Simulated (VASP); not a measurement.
# NbB2 (P6/mmm) in VASP: notebook, part 2 of 2

VASP 6.6.1. The steps go on from the part before.

## Step 3: Single point, r2SCAN (8.96 Å³/atom)

This run uses another cell than the first one, of 8.96 Å³/atom.

Contents of POSCAR:

```
NbB2
1.0
    3.0729299125      0.0000000000      0.0000000000
   -1.5364649563      2.6612353683      0.0000000000
    0.0000000000      0.0000000000      3.2854624795
Nb B
1 2
Direct
    0.0000000000      0.0000000000      0.0000000000
    0.3333333333      0.6666666667      0.5000000000
    0.6666666667      0.3333333333      0.5000000000
```

Contents of INCAR.step1:

```
SYSTEM = NbB2
PREC = Accurate ; ENCUT = 520
ISMEAR = 0 ; SIGMA = 0.1
LREAL = .False. ; LASPH = .True.
NELM = 80 ; NBANDS = 16
GGA = PE ; ALGO = Normal
EDIFF = 1E-4 ; LWAVE = .True.
LCHARG = .False.
```

Contents of INCAR.step2:

```
SYSTEM = NbB2
PREC = Accurate ; ENCUT = 520
EDIFF = 1E-7 ; ISMEAR = 0
SIGMA = 0.1 ; LREAL = .False.
LASPH = .True. ; NELM = 80
ALGO = Normal ; ISIF = 2
LWAVE = .False. ; LCHARG = .True.
METAGGA = R2SCAN ; LMIXTAU = .True.
LELF = .True. ; LVHAR = .True.
NBANDS = 16 ; ISTART = 1
```

Contents of KPOINTS:

```
Automatic mesh
0
Gamma
  15 15 12
  0 0 0
```

Potentials or basis: VASP PAW PBE potentials, release 64 (Nb_sv, B).

Run with:

```sh
$ cat potpaw_PBE.64/Nb_sv/POTCAR potpaw_PBE.64/B/POTCAR > POTCAR
$ cp INCAR.step1 INCAR
$ mpirun -np 1 vasp_std > vasp.out
$ cp INCAR.step2 INCAR
$ mpirun -np 1 vasp_std > vasp.out
```

OUTCAR:

```text
SYSTEM = NbB2
   PREC = Accurate
   ENCUT = 520
   EDIFF = 1E-7
   ISMEAR = 0
   LREAL = .False.
   LASPH = .True.
   NELM = 80
   ISIF = 2
   METAGGA = R2SCAN
   ISTART = 1

 ion  position               nearest neighbor table
   1  0.000  0.000  0.000-   2 2.42   3 2.42   2 2.42   3 2.42   3 2.42   3 2.42   2 2.42   2 2.42
                             3 2.42   3 2.42   2 2.42   2 2.42
   2  0.333  0.667  0.500-   3 1.77   3 1.77   3 1.77   1 2.42   1 2.42   1 2.42   1 2.42   1 2.42
                             1 2.42
   3  0.667  0.333  0.500-   2 1.77   2 1.77   2 1.77   1 2.42   1 2.42   1 2.42   1 2.42   1 2.42
                             1 2.42

  LATTYP: Found a hexagonal cell.
 ALAT       =     3.0729299125
 C/A-ratio  =     1.0691628423

  Lattice vectors:

 A1 = (   3.0729299125,   0.0000000000,   0.0000000000)
 A2 = (  -1.5364649563,   2.6612353683,   0.0000000000)
 A3 = (   0.0000000000,   0.0000000000,   3.2854624795)

Analysis of symmetry for initial positions (statically):
=====================================================================
 Subroutine PRICEL returns:
 Original cell was already a primitive cell.

 Routine SETGRP: Setting up the symmetry group for a
 hexagonal supercell.

 Subroutine GETGRP returns: Found 24 space group operations
 (whereof 24 operations were pure point group operations)
 out of a pool of 24 trial point group operations.

The static configuration has the point symmetry D_6h.

Analysis of symmetry for dynamics (positions and initial velocities):
=====================================================================
 Subroutine PRICEL returns:
 Original cell was already a primitive cell.

 Routine SETGRP: Setting up the symmetry group for a
 hexagonal supercell.

 Subroutine GETGRP returns: Found 24 space group operations
[... 122 lines left out ...]
   IALGO  =     38    algorithm
   IMIX   =      4    mixing-type and parameters
     AMIX     =   0.40;   BMIX     =  1.00
     AMIX_MAG =   1.60;   BMIX_MAG =  1.00
  volume/ion in A,a.u.               =       8.96        60.44
  Fermi-wavevector in a.u.,A,eV,Ry     =   1.458529  2.756221 28.943786  2.127308
  Thomas-Fermi vector in A             =   2.575203
   LORBIT       =      0    0 simple, 1 ext, 2 COOP (PROOUT), +10 PAW based schemes
   METAGGA = R2SCAN    functional components
   LHFCALC =     F    Hartree Fock is set to
   AEXX    =    0.0000 exact exchange contribution
   IVDW    =     0    specifies the selected vdW correction
   LEPSILON=     F    determine dielectric tensor
   LRPA    =     F    only Hartree local field effects (RPA)
 non-spin polarized calculation
 Gauss-broadening in eV      SIGMA  =   0.10
  energy-cutoff  :      520.00
  volume of cell :       26.87
 maximum number of plane-waves:       735
 NGX is ok and might be reduce to    24
   NGX = 11   NGY = 11   NGZ = 13

 number of electron      19.0000000 magnetization

 Free energy of the ion-electron system (eV)
  ---------------------------------------------------
  ext. energy  EPLUGINS =         0.00000000
  ---------------------------------------------------
  free energy    TOTEN  =       -41.77473767 eV

  energy without entropy =      -41.77084220  energy(sigma->0) =      -41.77278994

 E-fermi :  13.0792     XC(G=0): -14.3363

 val. band max:       13.0758773308   @ k =   0.2667   0.2000   0.2500
 cond. band min:      13.0831337262   @ k =   0.3333   0.0667   0.1667
 fundamental gap:      0.0072563954
 Fermi energy:        13.0791838018

 k-point     1 :       0.0000    0.0000    0.0000
  band No.  band energies     occupation
      1     -44.5851      2.00000
      2     -20.0687      2.00000
      3     -19.5654      2.00000
      4     -19.5654      2.00000
      5      -2.4026      2.00000
      6       8.3900      2.00000
[... 433 lines left out ...]
      3     -19.9623      2.00000
      4     -19.9003      2.00000
      5       2.3980      2.00000
      6       2.6654      2.00000
[... 8 lines left out ...]
     15      22.0952      0.00000
     16      22.9770      0.00000

 [... further k-points ...]

------------------------ aborting loop because EDIFF is reached ----------------------------------------

  FORCE on cell =-STRESS in cart. coord.  units (eV):
  Direction    XX          YY          ZZ          XY          YZ          ZX
  --------------------------------------------------------------------------------------
  -------------------------------------------------------------------------------------
  Total        1.5840852      1.5840852      1.5395983     -0.0000000      0.0000000      0.0000000
  in kB       94.4618977     94.4618977     91.8090643     -0.0000000      0.0000000      0.0000000
  external PRESSURE =      93.5776199 kB  Pullay stress =       0.0000000 kB

 VOLUME and BASIS-vectors are now :
 -----------------------------------------------------------------------------
  energy-cutoff  :      520.00
  volume of cell :       26.87
      direct lattice vectors                 reciprocal lattice vectors
     3.072929912  0.000000000  0.000000000     0.325422326  0.187882668  0.000000000
    -1.536464956  2.661235368  0.000000000     0.000000000  0.375765335  0.000000000
     0.000000000  0.000000000  3.285462480     0.000000000  0.000000000  0.304371152

 POSITION                                       TOTAL-FORCE (eV/Angst)
 -----------------------------------------------------------------------------------
      0.00000      0.00000      0.00000        -0.000000      0.000000     -0.000000
     -0.00000      1.77416      1.64273        -0.000000      0.000000     -0.000000
      1.53646      0.88708      1.64273         0.000000     -0.000000      0.000000
 -----------------------------------------------------------------------------------
    total drift:                               -0.000000      0.000000      0.000000

  FREE ENERGIE OF THE ION-ELECTRON SYSTEM (eV)
  ---------------------------------------------------
  free  energy   TOTEN  =       -41.7747376688 eV

  energy  without entropy=      -41.7708422031  energy(sigma->0) =      -41.77278994
```

OUTCAR.step1:

```text
SYSTEM = NbB2
   PREC = Accurate
   ENCUT = 520
   ISMEAR = 0
   LREAL = .False.
   LASPH = .True.
   NELM = 80
[... 684 lines left out ...]
      0.00000      0.00000      0.00000         0.000000      0.000000      0.000000
     -0.00000      1.77416      1.64273        -0.000000      0.000000      0.000000
      1.53646      0.88708      1.64273         0.000000      0.000000      0.000000
 -----------------------------------------------------------------------------------
    total drift:                               -0.000000      0.000000      0.000000

  FREE ENERGIE OF THE ION-ELECTRON SYSTEM (eV)
  ---------------------------------------------------
  free  energy   TOTEN  =       -25.7965046502 eV

  energy  without entropy=      -25.7922796075  energy(sigma->0) =      -25.79439213
```

Run time: 1.9 min. Hardware: 1 thread of Intel Xeon 6975P-C (Granite Rapids), shared host; peak memory 0.2 GiB.

Results:

```yaml
Free_energy: -41.7747 eV
Pressure: 9.4 GPa
Band_gap_on_the_k_mesh: zero (an odd number of electrons rules out a gap without spin polarisation)
```

Levels at points of the mesh, in eV from the Fermi level:
```csv
k point,band 5,band 6,band 7,band 8,band 9,band 10,band 11,band 12,band 13,band 14
"(0.00, 0.00, 0.00)",-15.48,-4.69,-4.69,-4.60,-3.48,1.37,1.37,3.43,3.43,4.49
"(0.00, 0.00, 0.50)",-12.98,-9.29,-2.16,-2.16,-1.95,-1.95,-1.27,-1.27,0.77,4.49
```

Caveat: the cell stands under pressure; the PAW data sets were made with another functional, which shifts forces and pressure a little; an odd number of electrons without spin polarisation forces a metal; a magnetic or distorted state may lie lower.
